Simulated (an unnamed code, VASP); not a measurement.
# HfO2: VASP beside the unnamed code, part 2 of 2

One calculation is typed for both programs; each brings its own data sets. How far apart do they land? Of the first pair: The structure shown is the start of the unnamed-code relaxation below; VASP solves that cell, so the two are compared at the walk's first step.

VASP 6.6.1 and the unnamed code.

So far. Step 3 (VASP: single point, PBEsol, start cell): The run ends at a pressure of 6.50 GPa, with forces up to 0.088 eV/Å.

**7. VASP: zone-centre phonons, PBEsol, pair 2**

Level of this step: PBEsol; plane waves and PAW (O, Hf_pv) (VASP).

The same cell, functional and mesh now go to VASP, with its own data sets.

Contents of INCAR:

```
SYSTEM = HfO2
PREC = Accurate
ENCUT = 600
EDIFF = 1E-08
NELM = 120
ISMEAR = 0
SIGMA = 0.01
LREAL = .FALSE.
ALGO = Normal
GGA = PS
NBANDS = 17
LASPH = .TRUE.
LORBIT = 11
LWAVE = .FALSE.
LCHARG = .FALSE.
ISIF = 2
IBRION = 8
LEPSILON = .TRUE.
GGA_COMPAT = .FALSE.
EFERMI = MIDGAP
KPAR = 2
```

Contents of POSCAR:

```
HfO2
1.0
    0.0000000000      2.5222544531      2.5222544531
    2.5222544531      0.0000000000      2.5222544531
    2.5222544531      2.5222544531      0.0000000000
O Hf
2 1
Direct
    0.2500000000      0.2500000000      0.2500000000
    0.7500000000      0.7500000000      0.7500000000
    0.0000000000      0.0000000000      0.0000000000
```

Contents of KPOINTS:

```
Automatic mesh
0
Gamma
8 8 8
0 0 0
```

PAW data sets: O and Hf_pv (PBE family, release 64).

Run with:

```console
mpirun -np 2 vasp_std
```

Numbers of over 12 decimals in the logs are rounded to 6 here.

The log of the run:

```text
[banner, memory and clock lines left out]
running    2 mpi-ranks, on    1 nodes
[...]
[... a notice as in an earlier step ...]

 LDA part: xc-table for (Slater+PW92), standard interpolation
 POSCAR, INCAR and KPOINTS ok, starting setup
[...]
entering main loop
       N       E                     dE             d eps       ncg     rms          rms(c)
DAV:   1     0.103149944767E+03    0.10315E+03   -0.13908E+04   986   0.143E+03
DAV:   2    -0.328813017739E+02   -0.13603E+03   -0.13353E+03  1329   0.319E+02
DAV:   3    -0.368439525244E+02   -0.39627E+01   -0.39533E+01  1112   0.497E+01
DAV:   4    -0.368671875675E+02   -0.23235E-01   -0.23230E-01  1283   0.418E+00
[...]
DAV:  13    -0.316368633938E+02   -0.42617E-06   -0.73762E-07  1264   0.733E-03    0.857E-03
DAV:  14    -0.316368634655E+02   -0.71762E-07   -0.47001E-08  1095   0.173E-03    0.371E-04
DAV:  15    -0.316368634637E+02    0.18267E-08   -0.68584E-09   743   0.611E-04
   1 F= -.31636863E+02 E0= -.31636863E+02  d E =0.000000E+00
[...]
RMM:  14    -0.366103422584E+00   -0.28591E-08   -0.60181E-09  5294   0.835E-06    0.124E-05
 first order change of Fermi-energy   0.23261E-04
 force on displaced ion       1 direction 1 : -11.103   0.000   0.000
 Born effective charge ion    1 direction 1 :  -2.761   0.000   0.000
 Linear response progress:
  Degree of freedom:   2/  2
       N       E                     dE             d eps       ncg     rms          rms(c)
RMM:   1    -0.233421460873E+00   -0.23342E+00    0.21901E+00  2471   0.968E+00
RMM:   2    -0.226190972284E+00    0.72305E-02   -0.28616E-02  3025   0.116E+00    0.805E-01
RMM:   3    -0.225321430322E+00    0.86954E-03   -0.10080E-03  3651   0.158E-01    0.424E-01
RMM:   4    -0.224636115905E+00    0.68531E-03   -0.11475E-04  3901   0.666E-02    0.193E-01
[...]
RMM:  13    -0.224251169482E+00   -0.12666E-07   -0.37291E-07  3995   0.202E-05    0.269E-05
RMM:  14    -0.224251172526E+00   -0.30435E-08   -0.18354E-07  3292   0.148E-05    0.101E-05
RMM:  15    -0.224251174047E+00   -0.15210E-08   -0.90502E-08  2868   0.123E-05    0.101E-06
 first order change of Fermi-energy   0.11496E-03
 force on displaced ion       3 direction 1 :  -5.361   0.000   0.000
 Born effective charge ion    3 direction 1 :   5.523   0.000   0.000
 Born effective charges drift removed
 Linear response finished
```

OUTCAR, selected parts (step 7):

```text
  Total       -0.8094755     -0.8094755     -0.8094755     -0.0000000     -0.0000000      0.0000000
  in kB      -40.4126779    -40.4126779    -40.4126779     -0.0000000     -0.0000000      0.0000000
  external PRESSURE =     -40.4126779 kB  Pullay stress =       0.0000000 kB

 POSITION                                       TOTAL-FORCE (eV/Angst)
 -----------------------------------------------------------------------------------
      1.26113      1.26113      1.26113        -0.000000      0.000000      0.000000
      3.78338      3.78338      3.78338         0.000000     -0.000000     -0.000000
      0.00000      0.00000      0.00000         0.000000     -0.000000     -0.000000
 -----------------------------------------------------------------------------------
    total drift:                                0.000000      0.000000      0.000000

 MACROSCOPIC STATIC DIELECTRIC TENSOR (including local field effects in DFT)
 ------------------------------------------------------
           5.322485     0.000000    -0.000000
           0.000000     5.322485    -0.000000
           0.000000     0.000000     5.322485
 ------------------------------------------------------

 MACROSCOPIC STATIC DIELECTRIC TENSOR IONIC CONTRIBUTION
 ------------------------------------------------------
          32.132754    -0.000000    -0.000000
          -0.000000    32.132754     0.000000
          -0.000000    -0.000000    32.132754
 ------------------------------------------------------

[... 2 further parts left out ...]
```

**8. Differences**

What differs besides the data sets and the points named for the pairs above, as far as they apply: the data sets hold 38 valence electrons in the unnamed code (on its PAW soft_1 files) and 22 in VASP; the cutoff is 420 eV in the unnamed code and 600 eV in VASP. Total energies have different zeros and are not compared.

The two programs side by side:

```csv
quantity,unnamed code,VASP,difference
ε∞ xx,5.38,5.32,+1.07 %
ε∞ yy,5.38,5.32,+1.07 %
ε∞ zz,5.38,5.32,+1.07 %
Born charge of O1 (mean of the diagonal) (e),-2.78,-2.76,-0.02
Born charge of Hf3 (mean of the diagonal) (e),5.56,5.52,+0.04
optical mode 1 to 3 (cm⁻¹),236.3,231.3,+2.16 %
optical mode 4 to 6 (cm⁻¹),580.2,576.3,+0.69 %
```

Modes are paired by rising frequency, not by their patterns, so a pair may set unlike modes beside each other; they are those without the splitting of longitudinal modes.

**9. The unnamed code: zone-centre phonons, PBEsol, pair 3**

Second derivatives magnify differences that forces hide, and they need a tight electronic threshold. The cell compared in this pair holds 31.17 Å³, against 32.09 Å³ for the pair before.

The cell is taken from a series of runs on this material, whose earlier steps may have relaxed, scaled, displaced or heated it; both programs get it as it stands.

Contents of input.yaml:

```yaml
crystal:
  lattice:
    - [0.1578420668, 2.5792063419, 2.5792063419]
    - [2.5792063419, 0.1578420668, 2.5792063419]
    - [2.5792063419, 2.5792063419, 0.1578420668]
  atoms:
    - { symbol: O, position: [0.2460296362, 0.2460296362, 0.2460296362] }
    - { symbol: O, position: [0.7539703638, 0.7539703638, 0.7539703638] }
    - { symbol: Hf, position: [0.0, 0.0, 0.0] }
kpoints:
  mp_grid: { grid: [8, 8, 8] }
hamiltonian:
  xc: pbesol
  pseudopotentials: { kind: paw, paw: { folder: soft_1 }, xc_functional: pbe }
scf:
  occupations: { method: fixed }
output:
  eigenvalues: true
phonons:
  method: dfpt
  dielectric: true
  rigid_motions: translations
```

Run with:

```console
dft run input.yaml --threads 4 --pin off --max-ram 10240MiB --backend cpu --events-out ev --progress --plain --runs-dir out
```

The log of the run:

```text
[...]
Crystal: 3 atoms, lattice volume = 31.169 Å³
Basis set: ecut = 420 eV, 605 PW (Γ), exchange–correlation on 50×50×50 points (8 copies of the dense FFT grid, shifted against one another)
Bands: 23, of which v1, the nominal top of the filled ones, is band 19 counted from 1 (18 counted from 0)
Symmetry: 12 space group operations
k-points: 150 of 512 (irreducible under 2 space group operations, time reversal used)
[...]
optical modes at Γ + LO–TO along q̂ = [1.0000, 0.0000, 0.0000]:
      ω (cm⁻¹)  modes    IR ((D/Å)²/amu)
[...]
optical modes at Γ + LO–TO along q̂ = [0.0000, 1.0000, 0.0000]:
      ω (cm⁻¹)  modes    IR ((D/Å)²/amu)
[...]
optical modes at Γ + LO–TO along q̂ = [0.0000, 0.0000, 1.0000]:
      ω (cm⁻¹)  modes    IR ((D/Å)²/amu)
[...]
295.31      1            27.5851
        594.41      1             0.0000
        613.16      2             0.0000
        639.83      1            26.7233
[key lines of the parts left out:]
SCF converged after 10 iterations
Free energy (F): -16725.743248 eV
Fermi energy:    15.503527 eV
```

Wall time 12 s (4 threads of Intel Xeon Platinum 8559C (Emerald Rapids), shared host); peak memory 0.77 GiB.

**10. VASP: zone-centre phonons, PBEsol, pair 3**

The same cell, functional and mesh now go to VASP, with its own data sets.

INCAR is that of step 7.

Contents of POSCAR:

```
HfO2
1.0
    0.1578420668      2.5792063419      2.5792063419
    2.5792063419      0.1578420668      2.5792063419
    2.5792063419      2.5792063419      0.1578420668
O Hf
2 1
Direct
    0.2460296362      0.2460296362      0.2460296362
    0.7539703638      0.7539703638      0.7539703638
    0.0000000000      0.0000000000      0.0000000000
```

KPOINTS is that of step 7.

Run with:

```console
mpirun -np 2 vasp_std
```

The log of the run:

```text
[... set-up lines as in an earlier step ...]
 entering main loop
       N       E                     dE             d eps       ncg     rms          rms(c)
DAV:   1     0.101646456196E+03    0.10165E+03   -0.13845E+04  2210   0.144E+03
DAV:   2    -0.326726551061E+02   -0.13432E+03   -0.12983E+03  2882   0.318E+02
DAV:   3    -0.366803490715E+02   -0.40077E+01   -0.39976E+01  2560   0.497E+01
DAV:   4    -0.367030007735E+02   -0.22652E-01   -0.22647E-01  2926   0.411E+00
[...]
DAV:  13    -0.315507732550E+02   -0.35285E-06   -0.61145E-07  2884   0.669E-03    0.474E-03
DAV:  14    -0.315507733068E+02   -0.51823E-07   -0.43147E-08  2576   0.153E-03    0.376E-04
DAV:  15    -0.315507733040E+02    0.27885E-08   -0.63796E-09  1693   0.569E-04
   1 F= -.31550773E+02 E0= -.31550773E+02  d E =0.000000E+00
 Linear response reoptimize wavefunctions to high precision
DAV:   1    -0.315507733039E+02    0.43883E-10   -0.40911E-10  1538   0.171E-04
 Linear response G [H, r] |phi>, progress :
  Direction:   1
       N       E                     dE             d eps       ncg     rms
[...]
RMM:  14    -0.366339734823E+00    0.67446E-08   -0.39463E-09  8885   0.158E-05    0.380E-06
 first order change of Fermi-energy  -0.80319E-02
 force on displaced ion       1 direction 1 : -12.499   0.610   0.610
 Born effective charge ion    1 direction 1 :  -2.765   0.061   0.061
 Linear response progress:
  Degree of freedom:   2/  2
       N       E                     dE             d eps       ncg     rms          rms(c)
RMM:   1    -0.232604608742E+00   -0.23260E+00    0.22531E+00  6138   0.980E+00
RMM:   2    -0.224982311655E+00    0.76223E-02   -0.28658E-02  7681   0.117E+00    0.869E-01
RMM:   3    -0.224129740524E+00    0.85257E-03   -0.10168E-03  9488   0.160E-01    0.461E-01
RMM:   4    -0.223439053634E+00    0.69069E-03   -0.11853E-04 10223   0.676E-02    0.200E-01
[...]
RMM:  13    -0.223079887106E+00   -0.49267E-08   -0.29570E-07 11028   0.322E-05    0.403E-05
RMM:  14    -0.223079889328E+00   -0.22220E-08   -0.15787E-07 10428   0.247E-05    0.196E-05
RMM:  15    -0.223079889973E+00   -0.64442E-09   -0.90931E-08  8734   0.215E-05    0.317E-06
 first order change of Fermi-energy   0.56448E-04
 force on displaced ion       3 direction 1 :  -7.049   1.527   1.527
 Born effective charge ion    3 direction 1 :   5.530  -0.122  -0.122
 Born effective charges drift removed
 Linear response finished
```

OUTCAR, selected parts (step 10):

```text
  Total        0.9554364      0.9554364      0.9554364     -0.8738844     -0.8738844     -0.8738844
  in kB       49.1118534     49.1118534     49.1118534    -44.9198754    -44.9198754    -44.9198754
  external PRESSURE =      49.1118534 kB  Pullay stress =       0.0000000 kB

 POSITION                                       TOTAL-FORCE (eV/Angst)
 -----------------------------------------------------------------------------------
      1.30796      1.30796      1.30796         0.034072      0.034072      0.034072
      4.00830      4.00830      4.00830        -0.034072     -0.034072     -0.034072
      0.00000      0.00000      0.00000         0.000000      0.000000      0.000000
 -----------------------------------------------------------------------------------
    total drift:                                0.000000      0.000000      0.000000

 MACROSCOPIC STATIC DIELECTRIC TENSOR (including local field effects in DFT)
 ------------------------------------------------------
           5.337430    -0.056077    -0.056077
          -0.056077     5.337430    -0.056077
          -0.056077    -0.056077     5.337430
 ------------------------------------------------------

 MACROSCOPIC STATIC DIELECTRIC TENSOR IONIC CONTRIBUTION
 ------------------------------------------------------
          27.951435     6.325663     6.325663
           6.325663    27.951435     6.325663
           6.325663     6.325663    27.951435
 ------------------------------------------------------

[... 1 part as in an earlier step ...]

[... 1 further part left out ...]
```

**11. Comparison**

What differs besides the data sets and the points named for the pairs above, as far as they apply: the data sets hold 38 valence electrons in the unnamed code (on its PAW soft_1 files) and 22 in VASP. Total energies have different zeros and are not compared.

Both answers:

```csv
quantity,unnamed code,VASP,difference
ε∞ xx,5.40,5.34,+1.21 %
ε∞ yy,5.40,5.34,+1.21 %
ε∞ zz,5.40,5.34,+1.21 %
Born charge of O1 (mean of the diagonal) (e),-2.79,-2.77,-0.02
Born charge of Hf3 (mean of the diagonal) (e),5.57,5.53,+0.04
optical mode 1 (cm⁻¹),202.9,200.2,+1.34 %
optical mode 2 to 3 (cm⁻¹),295.3,293.1,+0.74 %
optical mode 4 (cm⁻¹),594.4,591.1,+0.56 %
optical mode 5 to 6 (cm⁻¹),613.2,610.5,+0.43 %
```

Modes are paired by rising frequency, not by their patterns, so a pair may set unlike modes beside each other; they are those without the splitting of longitudinal modes.

**12. Summary of results**

| Quantity | Value |
| --- | --- |
| r.m.s. force difference (single point, PBEsol, start cell) | 16 meV/Å |
| r.m.s. difference of the optical zone-centre modes, each program's sorted by frequency (zone-centre phonons, PBEsol, pair 2) | 4.5 cm⁻¹ |
| difference in optical mode 1 to 3 (zone-centre phonons, PBEsol, pair 2) | +2.2 % |
| r.m.s. difference of the optical zone-centre modes, each program's sorted by frequency (zone-centre phonons, PBEsol, pair 3) | 2.6 cm⁻¹ |
| difference in optical mode 1 (zone-centre phonons, PBEsol, pair 3) | +1.3 % |

In words: The r.m.s. force difference is 16 meV/Å (single point, PBEsol, start cell), beyond the 12 meV/Å picked in this series as the mark of a large difference. The data sets hold unlike numbers of valence electrons (38 in the unnamed code and 22 in VASP), so part of the differences may come from the potentials. Single point, PBEsol, start cell, VASP with the data sets O and Hf_sv: r.m.s. force difference goes from 16 to 9.0 meV/Å. Among the rows given in per cent, the largest difference of the zone-centre phonons, PBEsol, pair 2 pair is in optical mode 1 to 3, +2.2 %. Among the rows given in per cent, the largest difference of the zone-centre phonons, PBEsol, pair 3 pair is in optical mode 1, +1.3 %. 1 further pair of this series is not shown here. Such differences can come from data sets, numerical settings and the points named under the comparisons, not from the functional's error against experiment.

[Lines on the potential files, build, host, timing and source positions are cut from VASP's logs without a mark.]

[Logs are printed without paths, hosts, clocks, repeated set-up lines and the standing remarks that a program may print on its own settings, such as how far it seeks lower states.]

[Hosts, paths, dates, database ids (printed as entryN), source tags and the programs' standing remarks are cut or masked in the printed files.]

[VASP runs that did not converge can be left out without a line of their own.]
